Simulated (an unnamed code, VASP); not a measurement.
# GaP: VASP beside the unnamed code, part 2 of 3

One calculation is typed for both programs; each brings its own data sets and cutoff. How far apart do they land?

VASP 6.6.1 and the unnamed code.

So far: The structure; the unnamed code: zone-centre phonons, LDA.

### 3. VASP: zone-centre phonons, LDA

Level of this step: LDA; plane waves and PAW (Ga_d, P) (VASP).

The same cell, functional (in two slightly different forms) and mesh now go to VASP, with its own data sets and cutoff.

Lines of VASP's logs that name or quote its potential files are left out.

INCAR reads:

```
SYSTEM = GaP
PREC = Accurate
ENCUT = 450
EDIFF = 1E-08
NELM = 100
ISMEAR = 0
SIGMA = 0.03
LREAL = .FALSE.
ALGO = Normal
GGA = CA
NBANDS = 24
LORBIT = 11
LWAVE = .FALSE.
LCHARG = .FALSE.
KPAR = 8
IBRION = 8
LEPSILON = .TRUE.
LPEAD = .TRUE.
ISIF = 2
```

POSCAR reads:

```
GaP
1.0
    3.7990788790      0.0000000000      0.0000000000
   -1.8995394395      3.2900988203      0.0000000000
    0.0000000000      0.0000000000      6.2664566905
Ga P
2 2
Direct
    0.3333333333      0.6666666667      0.0001122826
    0.6666666667      0.3333333333      0.5001122826
    0.3333333333      0.6666666667      0.3738877174
    0.6666666667      0.3333333333      0.8738877174
```

KPOINTS reads:

```
Automatic mesh
0
Gamma
10 10 6
0 0 0
```

The projector-augmented-wave data sets are Ga_d and P (LDA family, release 64).

On the command line:

```bash
$ mpirun -np 8 vasp_std
```

What it wrote:

```text
[banner, memory and clock lines left out]
running    8 mpi-ranks, on    1 nodes
 distrk:  each k-point on    1 cores,    8 groups
 distr:  one band on    1 cores,    1 groups

 POSCAR found type information on POSCAR GaP
 POSCAR found :  2 types and       4 ions
|                                                                             |
|           W    W    AA    RRRRR   N    N  II  N    N   GGGG   !!!           |
|           W    W   A  A   R    R  NN   N  II  NN   N  G    G  !!!           |
|           W    W  A    A  R    R  N N  N  II  N N  N  G       !!!           |
|           W WW W  AAAAAA  RRRRR   N  N N  II  N  N N  G  GGG   !            |
|           WW  WW  A    A  R   R   N   NN  II  N   NN  G    G                |
|           W    W  A    A  R    R  N    N  II  N    N   GGGG   !!!           |
|                                                                             |
|     For optimal performance we recommend to set                             |
|       NCORE = 2 up to number-of-cores-per-socket                            |
|     NCORE specifies how many cores store one orbital (NPAR=cpu/NCORE).      |
|     This setting can greatly improve the performance of VASP for DFT.       |
|     The default, NCORE=1 might be grossly inefficient on modern             |
|     multi-core architectures or massively parallel machines. Do your        |
|     Unfortunately you need to use the default for GW and RPA                |
|     calculations (for HF NCORE is supported but not extensively tested      |
|     yet).                                                                   |
|                                                                             |

 LDA part: xc-table for (Slater(with rela. corr.)+CA(PZ))
 , standard interpolation
 POSCAR, INCAR and KPOINTS ok, starting setup
 FFT: planning ... GRIDC
 FFT: planning ... GRID_SOFT
 FFT: planning ... GRID
 WAVECAR not read
 entering main loop
       N       E                     dE             d eps       ncg     rms          rms(c)
DAV:   1     0.228823624912E+03    0.22882E+03   -0.16308E+04  2712   0.207E+03
DAV:   2     0.374467159200E+01   -0.22508E+03   -0.21829E+03  2952   0.448E+02
DAV:   3    -0.208220486877E+02   -0.24567E+02   -0.24410E+02  3336   0.119E+02
DAV:   4    -0.215262015398E+02   -0.70415E+00   -0.70354E+00  3320   0.222E+01
DAV:   5    -0.215438010541E+02   -0.17600E-01   -0.17589E-01  3616   0.306E+00    0.638E+00
DAV:   6    -0.209767828299E+02    0.56702E+00   -0.98913E-01  3856   0.142E+01    0.388E+00
DAV:   7    -0.208780947425E+02    0.98688E-01   -0.42450E-01  3240   0.352E+00    0.141E+00
DAV:   8    -0.208711358739E+02    0.69589E-02   -0.69468E-02  3512   0.339E+00    0.240E-01
DAV:   9    -0.208705107509E+02    0.62512E-03   -0.93184E-03  3480   0.180E+00    0.776E-02
DAV:  10    -0.208704520153E+02    0.58736E-04   -0.10553E-03  3696   0.400E-01    0.318E-02
DAV:  11    -0.208704828587E+02   -0.30843E-04   -0.17778E-04  4248   0.130E-01    0.279E-02
DAV:  12    -0.208704764511E+02    0.64076E-05   -0.25244E-05  3240   0.517E-02    0.225E-02
DAV:  13    -0.208704765485E+02   -0.97416E-07   -0.11230E-06  3992   0.715E-03    0.224E-02
DAV:  14    -0.208704737319E+02    0.28166E-05   -0.74287E-06  3400   0.205E-02    0.102E-02
DAV:  15    -0.208704734590E+02    0.27286E-06   -0.32897E-06  4024   0.224E-02    0.114E-02
DAV:  16    -0.208704733800E+02    0.79017E-07   -0.46425E-07  3160   0.602E-03    0.742E-03
DAV:  17    -0.208704733390E+02    0.40998E-07   -0.27682E-07  3072   0.253E-03    0.140E-03
DAV:  18    -0.208704733390E+02   -0.29104E-10   -0.10829E-08  2216   0.659E-04
   1 F= -.20870473E+02 E0= -.20870473E+02  d E =-.554449E-20
 Linear response reoptimize wavefunctions to high precision
DAV:   1    -0.208704733393E+02   -0.27285E-09   -0.97658E-09  2912   0.802E-04
DAV:   2    -0.208704733394E+02   -0.80036E-10   -0.71548E-10  1616   0.192E-04
 Linear response to external field (no local field effect), progress :
  Direction:   1
       N       E                     dE             d eps       ncg     rms          rms(c)
RMM:   1    -0.189711062247E+00   -0.18971E+00    0.80133E+00  2279   0.102E+01
RMM:   2    -0.163836566392E+01   -0.14487E+01   -0.41117E-01  3352   0.238E+00
RMM:   3    -0.166433319492E+01   -0.25968E-01   -0.11882E-01  3600   0.760E-01
RMM:   4    -0.166611231830E+01   -0.17791E-02   -0.33204E-03  3522   0.211E-01
RMM:   5    -0.166617762307E+01   -0.65305E-04   -0.34992E-04  3557   0.644E-02
RMM:   6    -0.166618873507E+01   -0.11112E-04   -0.43887E-05  3645   0.219E-02
RMM:   7    -0.166619046748E+01   -0.17324E-05   -0.40489E-06  3590   0.717E-03
RMM:   8    -0.166619048422E+01   -0.16740E-07   -0.30069E-07  3582   0.262E-03
[...]
RMM:  13    -0.208870193178E+01    0.26665E-05    0.83093E-07 15538   0.268E-04    0.253E-05
RMM:  14    -0.208870213505E+01   -0.20327E-06    0.11804E-07 11647   0.129E-04    0.107E-05
RMM:  15    -0.208870169808E+01    0.43697E-06   -0.24589E-07  7244   0.762E-05    0.273E-06
 change of polarisation eV/A/(eV/A) component  2 :    -0.865     3.958     0.000
 dielectric tensor                  component  2 :    -1.998    10.144     0.000
 Linear response to external field, progress :
  Direction:   3
       N       E                     dE             d eps       ncg     rms          rms(c)
[...]
RMM:  13    -0.165754034777E+00    0.23837E-06   -0.19298E-06 30365   0.105E-04    0.849E-07
RMM:  14    -0.165753927947E+00    0.10683E-06   -0.96076E-07 30254   0.592E-05    0.174E-06
RMM:  15    -0.165753802570E+00    0.12538E-06   -0.46780E-07 28266   0.350E-05    0.281E-07
RMM:  16    -0.165753838315E+00   -0.35746E-07   -0.39286E-07 22834   0.224E-05    0.660E-07
RMM:  17    -0.165753776431E+00    0.61885E-07   -0.12397E-07 20848   0.157E-05    0.308E-07
RMM:  18    -0.165753879184E+00   -0.10275E-06   -0.77900E-08 19343   0.121E-05    0.123E-07
RMM:  19    -0.165753860964E+00    0.18220E-07   -0.36590E-08 18016   0.101E-05    0.158E-07
RMM:  20    -0.165753859044E+00    0.19204E-08   -0.79153E-09 16997   0.902E-06    0.305E-08
 first order change of Fermi-energy  -0.15022E-04
 force on displaced ion       1 direction 1 : -10.243   0.000  -0.000
 Born effective charge ion    1 direction 1 :   1.942   0.000   0.000
 Linear response progress:
  Degree of freedom:   2/  4
       N       E                     dE             d eps       ncg     rms          rms(c)
RMM:   1    -0.175976273696E+00   -0.17598E+00    0.13377E-01  4552   0.775E+00
RMM:   2    -0.173838559703E+00    0.21377E-02   -0.37435E-02  6279   0.130E+00    0.828E-02
RMM:   3    -0.173697582301E+00    0.14098E-03   -0.52464E-03  6826   0.403E-01    0.591E-02
RMM:   4    -0.173573433016E+00    0.12415E-03   -0.96754E-04  6939   0.136E-01    0.199E-02
RMM:   5    -0.173500249496E+00    0.73184E-04   -0.11952E-04  7240   0.468E-02    0.659E-03
RMM:   6    -0.173486928222E+00    0.13321E-04   -0.59494E-05  6583   0.205E-02    0.177E-03
RMM:   7    -0.173484778050E+00    0.21502E-05   -0.21647E-05  6913   0.920E-03    0.107E-03
RMM:   8    -0.173488649578E+00   -0.38715E-05   -0.30513E-05  7006   0.394E-03    0.199E-04
RMM:   9    -0.173485420573E+00    0.32290E-05    0.35410E-06  7059   0.168E-03    0.106E-04
RMM:  10    -0.173486034668E+00   -0.61409E-06   -0.26473E-06  7123   0.753E-04    0.444E-05
RMM:  11    -0.173485802199E+00    0.23247E-06   -0.40580E-07  6926   0.337E-04    0.251E-05
RMM:  12    -0.173485734540E+00    0.67659E-07   -0.57369E-07  6701   0.170E-04    0.905E-06
RMM:  13    -0.173485717153E+00    0.17387E-07   -0.26773E-07  7349   0.836E-05    0.589E-06
RMM:  14    -0.173485698605E+00    0.18548E-07   -0.28454E-07  6808   0.427E-05    0.125E-06
RMM:  15    -0.173485719699E+00   -0.21094E-07   -0.27293E-08  7145   0.242E-05    0.803E-07
RMM:  16    -0.173485679374E+00    0.40325E-07   -0.13244E-07  6051   0.157E-05    0.156E-07
RMM:  17    -0.173485685055E+00   -0.56814E-08    0.27824E-08  5237   0.111E-05    0.103E-07
 first order change of Fermi-energy  -0.44085E+00
 force on displaced ion       1 direction 3 :   0.000  -0.000 -12.322
 Born effective charge ion    1 direction 3 :   0.000   0.000   2.112
 Linear response progress:
  Degree of freedom:   3/  4
       N       E                     dE             d eps       ncg     rms          rms(c)
RMM:   1    -0.522214021706E-01   -0.52221E-01    0.57513E-04 32518   0.154E+00
RMM:   2    -0.477868325555E-01    0.44346E-02   -0.73809E-03 25693   0.511E-01    0.121E-01
RMM:   3    -0.479230907623E-01   -0.13626E-03   -0.53129E-04 28732   0.156E-01    0.580E-02
RMM:   4    -0.481730252878E-01   -0.24993E-03   -0.12655E-04 27678   0.643E-02    0.135E-02
RMM:   5    -0.482138792485E-01   -0.40854E-04   -0.17847E-05 29555   0.247E-02    0.717E-03
RMM:   6    -0.481888827628E-01    0.24996E-04   -0.55748E-06 28377   0.910E-03    0.364E-03
RMM:   7    -0.481910946164E-01   -0.22119E-05   -0.38567E-08 29702   0.308E-03    0.300E-03
RMM:   8    -0.481905375970E-01    0.55702E-06    0.51865E-09 28449   0.145E-03    0.606E-04
RMM:   9    -0.481894389620E-01    0.10986E-05    0.19169E-07 28906   0.485E-04    0.551E-05
RMM:  10    -0.481889569378E-01    0.48202E-06   -0.45662E-08 29073   0.182E-04    0.385E-05
RMM:  11    -0.481891177978E-01   -0.16086E-06   -0.50778E-08 29497   0.698E-05    0.185E-05
RMM:  12    -0.481890974189E-01    0.20379E-07   -0.30239E-08 28695   0.320E-05    0.300E-06
RMM:  13    -0.481891090312E-01   -0.11612E-07   -0.14713E-08 29863   0.163E-05    0.232E-06
RMM:  14    -0.481891889925E-01   -0.79961E-07   -0.24709E-08 25240   0.955E-06    0.599E-07
RMM:  15    -0.481891835376E-01    0.54549E-08   -0.15075E-08 16470   0.715E-06    0.533E-07
 first order change of Fermi-energy  -0.13546E-04
 force on displaced ion       3 direction 1 : -10.664  -0.000   0.000
 Born effective charge ion    3 direction 1 :  -1.941  -0.001  -0.000
 Linear response progress:
  Degree of freedom:   4/  4
       N       E                     dE             d eps       ncg     rms          rms(c)
RMM:   1    -0.693867059454E-01   -0.69387E-01   -0.18142E-02  9354   0.174E+00
RMM:   2    -0.601531425701E-01    0.92336E-02   -0.13264E-02  5919   0.868E-01    0.115E-01
RMM:   3    -0.599701359917E-01    0.18301E-03   -0.16586E-03  6026   0.369E-01    0.570E-02
RMM:   4    -0.600825047632E-01   -0.11237E-03   -0.79991E-04  6781   0.125E-01    0.192E-02
RMM:   5    -0.600859248561E-01   -0.34201E-05   -0.84952E-05  6772   0.466E-02    0.891E-03
RMM:   6    -0.601103286811E-01   -0.24404E-04   -0.22221E-04  6836   0.196E-02    0.457E-03
RMM:   7    -0.600995655776E-01    0.10763E-04   -0.99779E-05  6619   0.116E-02    0.900E-04
RMM:   8    -0.600992244400E-01    0.34114E-06   -0.85999E-05  6360   0.520E-03    0.431E-04
RMM:   9    -0.600961996135E-01    0.30248E-05   -0.48684E-05  6609   0.262E-03    0.960E-05
RMM:  10    -0.600936176914E-01    0.25819E-05   -0.23662E-05  6863   0.106E-03    0.849E-05
RMM:  11    -0.600919168109E-01    0.17009E-05   -0.81799E-06  7064   0.364E-04    0.405E-05
RMM:  12    -0.600915350034E-01    0.38181E-06   -0.45070E-06  6975   0.146E-04    0.138E-05
RMM:  13    -0.600913123844E-01    0.22262E-06   -0.19826E-06  6847   0.632E-05    0.409E-06
RMM:  14    -0.600912107234E-01    0.10166E-06   -0.81730E-07  6925   0.278E-05    0.954E-07
RMM:  15    -0.600912697975E-01   -0.59074E-07   -0.39948E-07  6364   0.146E-05    0.113E-06
RMM:  16    -0.600912106259E-01    0.59172E-07   -0.14659E-07  5666   0.920E-06    0.230E-07
RMM:  17    -0.600911343203E-01    0.76306E-07   -0.72702E-08  4430   0.699E-06    0.812E-08
 first order change of Fermi-energy   0.44186E+00
 force on displaced ion       3 direction 3 :   0.000   0.000 -13.096
 Born effective charge ion    3 direction 3 :   0.000  -0.000  -2.112
 Born effective charges drift removed
 Linear response finished
```

[end of part 2 of 3]

[Lines on the potential files, build, host, timing and source positions are cut from VASP's logs without a mark.]

[Logs are printed without paths, hosts, clocks, repeated set-up lines and the standing remarks that a program may print on its own settings, such as how far it seeks lower states.]

[Hosts, paths, dates, database ids (printed as entryN), source tags and the programs' standing remarks are cut or masked in the printed files.]
